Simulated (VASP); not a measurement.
# TaTi3 (I4mm) in VASP: notebook, part 2 of 2

VASP 6.6.1. Earlier steps stand in the parts before.

## 3. Single point, PBEsol

Input file INCAR:

```
SYSTEM = TaTi3
ALGO     = Normal         ! electronic algorithm
EDIFF    = 1E-6           ! SCF threshold, eV
ENCUT    = 520            ! plane-wave cutoff, eV
GGA      = PS             ! functional
ISIF     = 2              ! what is computed and relaxed
ISMEAR   = -1             ! smearing method
LASPH    = .True.         ! aspherical terms in the spheres
LCHARG   = .False.        ! write CHGCAR
LREAL    = .False.        ! projectors in reciprocal space
LWAVE    = .False.        ! write WAVECAR
NBANDS   = 32             ! bands
NELM     = 100            ! most SCF steps
PREC     = Accurate       ! precision mode
SIGMA    = 0.15           ! smearing width, eV
```

Input file KPOINTS:

```
k-points
0
Gamma
  6 6 6
  0 0 0
```

Input file POSCAR:

```
TaTi3
1.0
    0.0000000000      3.2665280000      3.2665280000
    3.2665280000      0.0000000000      3.2665280000
    3.2665280000      3.2665280000      0.0000000000
Ti Ta
3 1
Direct
    0.2500000000      0.2500000000      0.2500000000
    0.7500000000      0.7500000000      0.7500000000
    0.5306135444      0.4693864556      0.5306135444
    0.0000000000      0.0000000000      0.0000000000
```

Potentials or basis: VASP PAW PBE potentials, release 64 (Ti_sv, Ta_pv).

The run is started by

```bash
$ cat potpaw_PBE.64/Ti_sv/POTCAR potpaw_PBE.64/Ta_pv/POTCAR > POTCAR
$ mpirun -np 1 vasp_std > vasp.out
```

OUTCAR:

```text
SYSTEM = TaTi3
   EDIFF = 1E-6
   ENCUT = 520
   GGA = PS
   ISIF = 2
   ISMEAR = -1
   LASPH = .True.
   LREAL = .False.
   NELM = 100
   PREC = Accurate

 ion  position               nearest neighbor table
   1  0.250  0.250  0.250-   3 2.72   3 2.72   4 2.83   4 2.83   4 2.83   4 2.83
   2  0.750  0.750  0.750-   3 2.72   3 2.72   4 2.83   4 2.83   4 2.83   4 2.83
   3  0.531  0.469  0.531-   1 2.72   1 2.72   2 2.72   2 2.72   4 3.07
   4  0.000  0.000  0.000-   2 2.83   2 2.83   2 2.83   1 2.83   2 2.83   1 2.83   1 2.83   1 2.83
                             3 3.07

  LATTYP: Found a face centered cubic cell.
 ALAT       =     6.5330560000

  Lattice vectors:

 A1 = (   0.0000000000,   3.2665280000,   3.2665280000)
 A2 = (   3.2665280000,   0.0000000000,   3.2665280000)
 A3 = (   3.2665280000,   3.2665280000,   0.0000000000)

Analysis of symmetry for initial positions (statically):
=====================================================================
 Subroutine PRICEL returns:
 Original cell was already a primitive cell.

 Routine SETGRP: Setting up the symmetry group for a
 face centered cubic supercell.

[... 170 lines left out ...]
 E-fermi :   7.3422     XC(G=0): -11.9464

 val. band max:        7.3275354035   @ k =  -0.3333   0.3333   0.1667
 cond. band min:       7.3424545490   @ k =   0.5000   0.3333   0.1667
 fundamental gap:      0.0149191455
 Fermi energy:         7.3421589041

 k-point     1 :       0.0000    0.0000    0.0000
  band No.  band energies     occupation
      1     -48.9621      2.00000
      2     -48.7123      2.00000
      3     -48.7083      2.00000
      4     -26.3437      2.00000
      5     -26.3437      2.00000
      6     -26.3420      2.00000
[... 829 lines left out ...]
     31      10.0039      0.00000
     32      10.1961      0.00000

 [... further k-points ...]

------------------------ aborting loop because EDIFF is reached ----------------------------------------

  FORCE on cell =-STRESS in cart. coord.  units (eV):
  Direction    XX          YY          ZZ          XY          YZ          ZX
  --------------------------------------------------------------------------------------
  -------------------------------------------------------------------------------------
  Total       -1.7030110     -2.0117982     -1.7030110      0.0000000      0.0000000      0.0000000
  in kB      -39.1416288    -46.2387256    -39.1416288      0.0000000      0.0000000      0.0000000
  external PRESSURE =     -41.5073277 kB  Pullay stress =       0.0000000 kB

 VOLUME and BASIS-vectors are now :
 -----------------------------------------------------------------------------
  energy-cutoff  :      520.00
  volume of cell :       69.71
      direct lattice vectors                 reciprocal lattice vectors
     0.000000000  3.266528000  3.266528000    -0.153067722  0.153067722  0.153067722
     3.266528000  0.000000000  3.266528000     0.153067722 -0.153067722  0.153067722
     3.266528000  3.266528000  0.000000000     0.153067722  0.153067722 -0.153067722

 POSITION                                       TOTAL-FORCE (eV/Angst)
 -----------------------------------------------------------------------------------
      1.63326      1.63326      1.63326         0.000000      0.422938      0.000000
      4.89979      4.89979      4.89979         0.000000      0.422938      0.000000
      3.26653      3.46653      3.26653         0.000000     -0.437984      0.000000
      0.00000      0.00000      0.00000         0.000000     -0.407893      0.000000
 -----------------------------------------------------------------------------------
    total drift:                               -0.000000      0.000644     -0.000000

  FREE ENERGIE OF THE ION-ELECTRON SYSTEM (eV)
  ---------------------------------------------------
  free  energy   TOTEN  =       -37.4334432038 eV

  energy  without entropy=      -36.8863183109  energy(sigma->0) =      -37.15988076
```

OSZICAR:

```text
N       E                     dE             d eps       ncg     rms          rms(c)
DAV:   1     0.590126037120E+03    0.59013E+03   -0.23528E+04  1920   0.175E+03
DAV:   2     0.244023593277E+02   -0.56572E+03   -0.55064E+03  1968   0.540E+02
DAV:   3    -0.361396408485E+02   -0.60542E+02   -0.57810E+02  3304   0.150E+02
DAV:   4    -0.417912675369E+02   -0.56516E+01   -0.55919E+01  2864   0.402E+01
DAV:   5    -0.420731515892E+02   -0.28188E+00   -0.28180E+00  2800   0.756E+00    0.205E+01
DAV:   6    -0.403757084571E+02    0.16974E+01   -0.38716E+01  2904   0.459E+01    0.133E+01
DAV:   7    -0.387513053561E+02    0.16244E+01   -0.22107E+01  2840   0.326E+01    0.945E+00
DAV:   8    -0.375841516348E+02    0.11672E+01   -0.46827E+00  2648   0.210E+01    0.462E+00
DAV:   9    -0.374231694592E+02    0.16098E+00   -0.10721E+00  3224   0.784E+00    0.161E+00
DAV:  10    -0.374329962349E+02   -0.98268E-02   -0.17246E-01  2528   0.359E+00    0.522E-01
DAV:  11    -0.374340453220E+02   -0.10491E-02   -0.26181E-02  2800   0.183E+00    0.220E-01
DAV:  12    -0.374335653866E+02    0.47994E-03   -0.52111E-03  2760   0.765E-01    0.127E-01
DAV:  13    -0.374336080825E+02   -0.42696E-04   -0.32047E-03  2600   0.382E-01    0.963E-02
DAV:  14    -0.374334436287E+02    0.16445E-03   -0.12149E-03  2552   0.327E-01    0.248E-02
DAV:  15    -0.374334476864E+02   -0.40577E-05   -0.59771E-05  2504   0.910E-02    0.163E-02
DAV:  16    -0.374334439927E+02    0.36937E-05   -0.23274E-05  2624   0.305E-02    0.897E-03
DAV:  17    -0.374334432038E+02    0.78886E-06   -0.42287E-06  2128   0.226E-02
   1 F= -.37433443E+02 E0= -.37159881E+02  d E =-.547125E+00
```

stdout:

```text
POSCAR found type information on POSCAR TiTa
 POSCAR found :  2 types and       4 ions
 scaLAPACK will be used
 -----------------------------------------------------------------------------
|                                                                             |
|                                                                             |
|     You enforced a specific xc type in the INCAR file but a different       |
|     I HOPE YOU KNOW WHAT YOU ARE DOING!                                     |
|                                                                             |
 -----------------------------------------------------------------------------

 LDA part: xc-table for (Slater+PW92), standard interpolation
 POSCAR, INCAR and KPOINTS ok, starting setup
 FFT: planning ... GRIDC
 FFT: planning ... GRID_SOFT
 FFT: planning ... GRID
 WAVECAR not read
 entering main loop
```

Run time: 97 s. Hardware: 1 thread of AMD EPYC 7R43 (Zen 3), shared host; peak memory 0.2 GiB.

Results:

| Property | Result |
| --- | --- |
| Free energy | -37.4334 eV |
| Pressure | -4.2 GPa |
| Largest force | 0.438 eV/Å |

Forces in eV/Å, atoms in the order of the input:
```
Ti   0.000  0.423  0.000
Ti   0.000  0.423  0.000
Ti   0.000 -0.438  0.000
Ta   0.000 -0.408  0.000
```

Stress tensor (GPa, compression positive):
```
-3.91  0.00  0.00
 0.00 -4.62  0.00
 0.00  0.00 -3.91
```

Levels at points of the mesh, in eV from the Fermi level:
| k point | band 19 | band 20 | band 21 | band 22 | band 23 | band 24 | band 25 | band 26 | band 27 | band 28 |
| --- | --- | --- | --- | --- | --- | --- | --- | --- | --- | --- |
| (0.00, 0.00, 0.00) | -1.10 | -1.10 | -1.06 | -0.50 | -0.50 | -0.48 | 0.85 | 0.98 | 0.98 | 2.64 |
| (0.50, 0.00, 0.00) | -1.38 | -1.02 | -0.85 | -0.65 | -0.61 | -0.57 | -0.19 | -0.10 | 0.02 | 2.58 |
| (0.50, 0.50, 0.00) | -2.54 | -0.81 | -0.70 | -0.43 | -0.03 | 1.14 | 1.16 | 1.18 | 1.25 | 1.41 |
| (0.50, 0.00, 0.50) | -2.54 | -0.63 | -0.63 | -0.55 | 0.16 | 1.16 | 1.16 | 1.19 | 1.19 | 1.41 |

Caveat: the PAW data sets were made with another functional, which shifts forces and pressure a little; spin-orbit coupling is left out, which moves the levels of the heavy elements.
